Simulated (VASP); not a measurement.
# TaCr3: accuracy against cost in the speed settings and plane-wave cutoff, part 7 of 7

A convergence test on TaCr3: the speed settings and plane-wave cutoff. The atoms are off their equilibrium sites, so that forces can be compared too. The series runs use PBE, on a cell relaxed with PBE. The cell is invented: it takes the structure of a Materials Project entry for TaCo3 (space group 194 there), with some of its atoms replaced by other elements, volume scaled by an estimate. It may not be a known or stable phase.

VASP 6.6.1; PBE, spin-polarised from a ferromagnetic start; plane waves and PAW (Ta_pv, Cr_pv); invented cell.

Still holding for the runs below: The k-mesh is coarse for a metal.

So far. Step 21 (Plane-wave cutoff: ENCUT = 270): Against the run before the energy moves by -79.76 meV an atom and the pressure by +22.99 GPa, after 33 cycles in 48 s.

## 22. Plane-wave cutoff: ENCUT = 310

INCAR

```
SYSTEM = TaCr3
PREC = Accurate
ENCUT = 310
EDIFF = 1E-06
NELM = 100
ISMEAR = -1
SIGMA = 0.05
LREAL = .FALSE.
ALGO = Normal
GGA = PE
NBANDS = 62
ISPIN = 2
MAGMOM = 0 0 3 3 3 3 3 3
LMAXMIX = 4
LORBIT = 11
LWAVE = .FALSE.
LCHARG = .FALSE.
KPAR = 8
ISIF = 2
```

POSCAR

```
TaCr3
1.0
    5.1897515305      0.0000000324      0.0000000000
   -2.5948762083      4.4944565750      0.0000000000
    0.0000000000      0.0000000000      4.6673552580
Ta Cr
2 6
Direct
    0.6576480000      0.3186990000      0.7425830000
    0.3286700000      0.6723300000      0.2467230000
    0.1591640000      0.3184660000      0.7370380000
    0.6631520000      0.8313000000      0.7499650000
    0.1666330000      0.8329500000      0.7411540000
    0.8427470000      0.6739500000      0.2500490000
    0.3136970000      0.1540430000      0.2518760000
    0.8341040000      0.1569090000      0.2563980000
```

KPOINTS

```
Automatic mesh
0
Gamma
5 5 5
0 0 0
```

The projector-augmented-wave data sets are Ta_pv and Cr_pv (PBE family, release 64).

The run is started by

```console
> mpirun -np 8 vasp_std
```

Log:

```text
[... set-up lines as in an earlier step ...]
 entering main loop
       N       E                     dE             d eps       ncg     rms          rms(c)
DAV:   1     0.998203939309E+03    0.99820E+03   -0.40058E+04 16360   0.130E+03
DAV:   2    -0.776383686319E+01   -0.10060E+04   -0.96968E+03 15714   0.467E+02
DAV:   3    -0.802609093533E+02   -0.72497E+02   -0.68005E+02 20412   0.128E+02
DAV:   4    -0.832081484025E+02   -0.29472E+01   -0.28772E+01 18904   0.223E+01
[...]
DAV:  31    -0.770427954514E+02   -0.34301E-05   -0.21644E-05 18328   0.297E-02    0.706E-03
DAV:  32    -0.770427965870E+02   -0.11355E-05   -0.61451E-06 18014   0.190E-02    0.629E-03
DAV:  33    -0.770427975359E+02   -0.94890E-06   -0.33473E-06 14412   0.150E-02
   1 F= -.77042798E+02 E0= -.76987024E+02  d E =-.111547E+00  mag=     0.0020
```

Elapsed: 61 s, on 8 MPI ranks of Intel Xeon 6975P-C (Granite Rapids), shared host; peak memory 3.2 GiB.

Parts of OUTCAR (step 22):

```text
  Total        1.9834854      0.8895758      0.3202948     -0.3240189     -0.1333417     -0.3011598
  in kB       29.1907319     13.0917871      4.7137427     -4.7685490     -1.9623750     -4.4321351
  external PRESSURE =      15.6654205 kB  Pullay stress =       0.0000000 kB

 POSITION                                       TOTAL-FORCE (eV/Angst)
 -----------------------------------------------------------------------------------
      2.58605      1.43238      3.46590         0.121986      0.777644      0.697275
     -0.03890      3.02176      1.15154         0.766459     -0.440730     -0.423841
     -0.00036      1.43133      3.44002        -0.026492     -0.335825      0.523396
      1.28447      3.73624      3.50035         0.638137     -0.249546      0.108366
     -1.29662      3.74366      3.45923        -0.758667     -0.332096      0.359123
      2.62483      3.02904      1.16707        -0.610522     -0.112481     -0.256602
      1.22829      0.69234      1.17559        -0.400322      0.564097     -0.488785
      3.92163      0.70522      1.19670         0.269421      0.128938     -0.518931
 -----------------------------------------------------------------------------------
    total drift:                                0.002432     -0.000491      0.000774

  FREE ENERGIE OF THE ION-ELECTRON SYSTEM (eV)
  ---------------------------------------------------
  free  energy   TOTEN  =       -77.0427975359 eV

  energy  without entropy=      -76.9312501140  energy(sigma->0) =      -76.98702382

 magnetization (x)
# of ion       s       p       d       tot
------------------------------------------
    1       -0.000   0.000  -0.000  -0.000
    2       -0.000  -0.000   0.000   0.000
    3       -0.000  -0.000  -0.007  -0.007
    4        0.000   0.000   0.013   0.013
    5       -0.000  -0.000  -0.004  -0.004
    6       -0.000  -0.000  -0.010  -0.011
    7        0.000   0.000   0.008   0.009
    8        0.000   0.000   0.001   0.001
--------------------------------------------------
tot          0.000   0.000   0.002   0.002

[... 1 part as in an earlier step ...]

[... 2 further parts left out ...]
[key lines of the parts left out:]
E-fermi :   8.6891
```

Against the run before the energy moves by -18.23 meV an atom and the pressure by +6.39 GPa, after 33 cycles in 61 s.

## 23. Plane-wave cutoff: ENCUT = 350

Edit INCAR of step 22 so:

```diff
@@ -2,3 +2,3 @@
 PREC = Accurate
-ENCUT = 310
+ENCUT = 350
 EDIFF = 1E-06
```

POSCAR is that of step 22.

KPOINTS is that of step 22.

The run is started by

```console
> mpirun -np 8 vasp_std
```

Log:

```text
[... set-up lines as in an earlier step ...]
 entering main loop
       N       E                     dE             d eps       ncg     rms          rms(c)
DAV:   1     0.106445948591E+04    0.10645E+04   -0.42500E+04 16144   0.141E+03
DAV:   2    -0.450417678909E+01   -0.10690E+04   -0.10321E+04 15672   0.489E+02
DAV:   3    -0.800274082975E+02   -0.75523E+02   -0.70668E+02 20026   0.134E+02
DAV:   4    -0.832060510170E+02   -0.31786E+01   -0.30968E+01 18960   0.239E+01
[...]
DAV:  31    -0.770234660704E+02   -0.33273E-05   -0.20344E-05 17472   0.306E-02    0.718E-03
DAV:  32    -0.770234673987E+02   -0.13283E-05   -0.37156E-06 15736   0.112E-02    0.649E-03
DAV:  33    -0.770234682562E+02   -0.85748E-06   -0.25942E-06 13394   0.130E-02
   1 F= -.77023468E+02 E0= -.76967668E+02  d E =-.111601E+00  mag=     0.0015
```

Elapsed: 60 s, on 8 MPI ranks; peak memory 3.6 GiB; 7.8 min of CPU time.

Parts of OUTCAR (step 23):

```text
  Total        1.8482600      0.7532708      0.1380098     -0.3246216     -0.1330561     -0.3011254
  in kB       27.2006338     11.0858017      2.0310746     -4.7774192     -1.9581710     -4.4316292
  external PRESSURE =      13.4391700 kB  Pullay stress =       0.0000000 kB

 POSITION                                       TOTAL-FORCE (eV/Angst)
 -----------------------------------------------------------------------------------
      2.58605      1.43238      3.46590         0.122240      0.776248      0.697514
     -0.03890      3.02176      1.15154         0.766167     -0.439528     -0.423936
     -0.00036      1.43133      3.44002        -0.025834     -0.336956      0.523511
      1.28447      3.73624      3.50035         0.636614     -0.250022      0.108297
     -1.29662      3.74366      3.45923        -0.757653     -0.331448      0.358961
      2.62483      3.02904      1.16707        -0.608869     -0.112393     -0.256701
      1.22829      0.69234      1.17559        -0.401410      0.564414     -0.488670
      3.92163      0.70522      1.19670         0.268744      0.129685     -0.518977
 -----------------------------------------------------------------------------------
    total drift:                               -0.001645     -0.001580      0.001234

  FREE ENERGIE OF THE ION-ELECTRON SYSTEM (eV)
  ---------------------------------------------------
  free  energy   TOTEN  =       -77.0234682562 eV

  energy  without entropy=      -76.9118676037  energy(sigma->0) =      -76.96766793

 magnetization (x)
# of ion       s       p       d       tot
------------------------------------------
    1       -0.000   0.000  -0.000  -0.000
    2       -0.000  -0.000   0.000   0.000
    3       -0.000  -0.000  -0.007  -0.008
    4        0.000   0.000   0.013   0.013
    5       -0.000  -0.000  -0.003  -0.004
    6       -0.000  -0.000  -0.011  -0.011
    7        0.000   0.000   0.008   0.009
    8        0.000   0.000   0.002   0.002
--------------------------------------------------
tot          0.000   0.000   0.001   0.001

[... 1 part as in an earlier step ...]

[... 2 further parts left out ...]
[key lines of the parts left out:]
E-fermi :   8.6875
```

Against the run before the energy moves by +2.42 meV an atom and the pressure by -0.22 GPa, after 33 cycles in 60 s.

## 24. Plane-wave cutoff: ENCUT = 430

Edit INCAR of step 23 so:

```diff
@@ -2,3 +2,3 @@
 PREC = Accurate
-ENCUT = 350
+ENCUT = 430
 EDIFF = 1E-06
```

POSCAR is that of step 23.

KPOINTS is that of step 23.

The run is started by

```console
> mpirun -np 8 vasp_std
```

Log:

```text
[... set-up lines as in an earlier step ...]
 entering main loop
       N       E                     dE             d eps       ncg     rms          rms(c)
DAV:   1     0.117776562025E+04    0.11778E+04   -0.47158E+04 15840   0.160E+03
DAV:   2     0.105016954199E+01   -0.11767E+04   -0.11390E+04 15630   0.530E+02
DAV:   3    -0.797234845757E+02   -0.80774E+02   -0.75517E+02 19774   0.144E+02
DAV:   4    -0.832017449818E+02   -0.34783E+01   -0.33739E+01 19040   0.260E+01
[...]
DAV:  31    -0.769991677506E+02   -0.32052E-05   -0.21214E-05 17568   0.309E-02    0.709E-03
DAV:  32    -0.769991689698E+02   -0.12192E-05   -0.41559E-06 16638   0.127E-02    0.646E-03
DAV:  33    -0.769991698230E+02   -0.85320E-06   -0.45455E-06 15784   0.175E-02
   1 F= -.76999170E+02 E0= -.76943313E+02  d E =-.111714E+00  mag=     0.0020
```

It took 94 s on 8 MPI ranks; peak memory 4.6 GiB; 12 min of CPU time.

From OUTCAR (step 24):

```text
  Total        1.6834161      0.5881264     -0.0308213     -0.3242308     -0.1325959     -0.3015170
  in kB       24.7746445      8.6553894     -0.4535932     -4.7716678     -1.9513996     -4.4373914
  external PRESSURE =      10.9921469 kB  Pullay stress =       0.0000000 kB

 POSITION                                       TOTAL-FORCE (eV/Angst)
 -----------------------------------------------------------------------------------
      2.58605      1.43238      3.46590         0.122258      0.777749      0.696527
     -0.03890      3.02176      1.15154         0.767465     -0.441093     -0.423708
     -0.00036      1.43133      3.44002        -0.026543     -0.333367      0.523830
      1.28447      3.73624      3.50035         0.637552     -0.251513      0.108486
     -1.29662      3.74366      3.45923        -0.758049     -0.334058      0.359038
      2.62483      3.02904      1.16707        -0.611337     -0.116346     -0.256423
      1.22829      0.69234      1.17559        -0.396881      0.567075     -0.489039
      3.92163      0.70522      1.19670         0.265534      0.131552     -0.518712
 -----------------------------------------------------------------------------------
    total drift:                                0.000157      0.000380      0.001766

  FREE ENERGIE OF THE ION-ELECTRON SYSTEM (eV)
  ---------------------------------------------------
  free  energy   TOTEN  =       -76.9991698230 eV

  energy  without entropy=      -76.8874555775  energy(sigma->0) =      -76.94331270

 magnetization (x)
# of ion       s       p       d       tot
------------------------------------------
    1       -0.000   0.000  -0.000  -0.000
    2       -0.000   0.000   0.000   0.000
    3       -0.000  -0.000  -0.007  -0.007
    4        0.000   0.000   0.013   0.014
    5       -0.000  -0.000  -0.004  -0.004
    6       -0.000  -0.000  -0.011  -0.011
    7        0.000   0.000   0.008   0.009
    8        0.000   0.000   0.002   0.002
--------------------------------------------------
tot          0.000   0.000   0.002   0.002

[... 1 part as in an earlier step ...]

[... 2 further parts left out ...]
[key lines of the parts left out:]
E-fermi :   8.6842
```

Against the run before the energy moves by +3.04 meV an atom and the pressure by -0.24 GPa, after 33 cycles in 94 s.

## 25. Plane-wave cutoff: ENCUT = 530

Edit INCAR of step 24 so:

```diff
@@ -2,3 +2,3 @@
 PREC = Accurate
-ENCUT = 430
+ENCUT = 530
 EDIFF = 1E-06
```

POSCAR is that of step 24.

KPOINTS is that of step 24.

The run is started by

```console
> mpirun -np 8 vasp_std
```

Log:

```text
[... set-up lines as in an earlier step ...]
 entering main loop
       N       E                     dE             d eps       ncg     rms          rms(c)
DAV:   1     0.128927254388E+04    0.12893E+04   -0.52659E+04 15680   0.185E+03
DAV:   2     0.765920448097E+01   -0.12816E+04   -0.12431E+04 15630   0.575E+02
DAV:   3    -0.792632787690E+02   -0.86922E+02   -0.80944E+02 19462   0.156E+02
DAV:   4    -0.832002992836E+02   -0.39370E+01   -0.38054E+01 19066   0.285E+01
[...]
DAV:  31    -0.770107242383E+02   -0.30639E-05   -0.20714E-05 17536   0.314E-02    0.706E-03
DAV:  32    -0.770107254497E+02   -0.12114E-05   -0.40048E-06 16722   0.113E-02    0.649E-03
DAV:  33    -0.770107262085E+02   -0.75880E-06   -0.24576E-06 13102   0.130E-02
   1 F= -.77010726E+02 E0= -.76954866E+02  d E =-.111720E+00  mag=     0.0016
```

Run time: 2.2 min. Hardware: 8 MPI ranks; peak memory 5.6 GiB.

From OUTCAR (step 25):

```text
  Total        2.2122236      1.1195200      0.4982590     -0.3240699     -0.1326353     -0.3015790
  in kB       32.5570458     16.4758498      7.3328215     -4.7692997     -1.9519789     -4.4383043
  external PRESSURE =      18.7885724 kB  Pullay stress =       0.0000000 kB

 POSITION                                       TOTAL-FORCE (eV/Angst)
 -----------------------------------------------------------------------------------
      2.58605      1.43238      3.46590         0.122263      0.778088      0.696610
     -0.03890      3.02176      1.15154         0.767737     -0.441180     -0.423464
     -0.00036      1.43133      3.44002        -0.026506     -0.334212      0.522499
      1.28447      3.73624      3.50035         0.637480     -0.251470      0.108709
     -1.29662      3.74366      3.45923        -0.758205     -0.333951      0.358516
      2.62483      3.02904      1.16707        -0.611206     -0.116027     -0.255929
      1.22829      0.69234      1.17559        -0.397777      0.567652     -0.488811
      3.92163      0.70522      1.19670         0.266214      0.131100     -0.518130
 -----------------------------------------------------------------------------------
    total drift:                                0.000043      0.000035     -0.000517

  FREE ENERGIE OF THE ION-ELECTRON SYSTEM (eV)
  ---------------------------------------------------
  free  energy   TOTEN  =       -77.0107262085 eV

  energy  without entropy=      -76.8990058147  energy(sigma->0) =      -76.95486601

 magnetization (x)
# of ion       s       p       d       tot
------------------------------------------
    1       -0.000   0.000  -0.000  -0.000
    2       -0.000  -0.000   0.000   0.000
    3       -0.000  -0.000  -0.007  -0.007
    4        0.000   0.000   0.013   0.013
    5       -0.000  -0.000  -0.003  -0.003
    6       -0.000  -0.000  -0.011  -0.011
    7        0.000   0.000   0.008   0.008
    8        0.000   0.000   0.002   0.002
--------------------------------------------------
tot          0.000   0.000   0.001   0.001

[... 1 part as in an earlier step ...]

[... 2 further parts left out ...]
[key lines of the parts left out:]
E-fermi :   8.6837
```

Against the run before the energy moves by -1.44 meV an atom and the pressure by +0.78 GPa, after 33 cycles in 2.2 min.

## 26. The plane-wave cutoff series as a table

This step: convergence of PBE results with the cutoff; plane waves and PAW; invented cell (VASP 6.6.1).

No new run; the numbers come from the runs before.

Differences are taken from the run with ENCUT = 530. Results of the series, by row:

| setting | status | energy less the reference (meV/atom) | pressure (GPa) | largest force difference (meV/Å) | moment (μB) | SCF cycles | wall time (s) |
| --- | --- | --- | --- | --- | --- | --- | --- |
| ENCUT = 160 | converged | 5056 | -577 | 933.6 | 0.001899 | 32 | 21 |
| ENCUT = 200 | converged | 804.7 | -144.8 | 322.9 | 0.001135 | 39 | 29 |
| ENCUT = 240 | converged | 93.97 | -27.81 | 22.6 | 0.001149 | 36 | 44 |
| ENCUT = 270 | converged | 14.21 | -4.823 | 6.073 | 0.002029 | 33 | 48 |
| ENCUT = 310 | converged | -4.02 | 1.567 | 3.555 | 0.001927 | 33 | 61 |
| ENCUT = 350 | converged | -1.6 | 1.344 | 3.634 | 0.001538 | 33 | 60 |
| ENCUT = 430 | converged | 1.444 | 1.099 | 1.331 | 0.00206 | 33 | 94 |
| ENCUT = 530 | converged | 0 | 1.879 | 0 | 0.001615 | 33 | 131 |

## 27. Results

```
fastest of the speed settings                                                     : PREC = Normal (56 s)
slowest of the speed settings                                                     : LREAL = Auto (2.3 min)
spread of the pressure over the speed settings                                    : 0.00911 GPa
spread of the energy over the speed settings                                      : 0.214 meV/atom
plane-wave cutoff from which the energy stays within 10 meV/atom of the reference : ENCUT = 310
plane-wave cutoff from which the energy stays within 1 meV/atom of the reference  : none before the reference itself
plane-wave cutoff from which the pressure stays within 0.2 GPa of the reference   : none before the reference itself
spread of the pressure over the plane-wave cutoff                                 : 579 GPa
spread of the energy over the plane-wave cutoff                                   : 5060 meV/atom
```

**Reading.** Among the speed settings, LREAL = Auto moves the energy most against PREC = Normal (-0.2 meV an atom, 4.2 meV/Å in forces). No setting beats the 56 s of PREC = Normal by a fifth or more; the slowest converged run is LREAL = Auto, at 2.3 min. On a shared host such times are rough. No run before the reference (ENCUT = 530) settles within 1 meV an atom of it; the nearest step is off by +1.4 meV an atom, -0.78 GPa, 1.3 meV/Å in forces. The pressure doesn't settle within 0.2 GPa before the reference. These cutoffs are 0.6 to 2 times the default of the data sets, about 270 eV; at the default the run is off by +14.2 meV an atom, -6.70 GPa, 6.1 meV/Å in forces, and at 1.3 times by -1.6 meV an atom, -0.53 GPa, 3.6 meV/Å in forces. Energy differences between like cells converge faster than these totals. Differences are taken from the run with ENCUT = 530, which is itself not the exact limit. The runs at ENCUT = 160; ENCUT = 200; ENCUT = 240; ENCUT = 270 are over 30 meV an atom or 2 GPa off and describe the material poorly.

[Lines on the potential files, build, host, timing and source positions are cut from VASP's logs without a mark.]

[Logs are printed without paths, hosts, clocks, repeated set-up lines and the standing remarks that a program may print on its own settings, such as how far it seeks lower states.]

[Hosts, paths, dates, database ids (printed as entryN), source tags and the programs' standing remarks are cut or masked in the printed files.]

[A measured line is paired with the nearest computed mode of its activity, which favours agreement.]

[In band tables of VASP the shares of atoms and orbitals are scaled to a sum of 1 inside the atoms' spheres.]
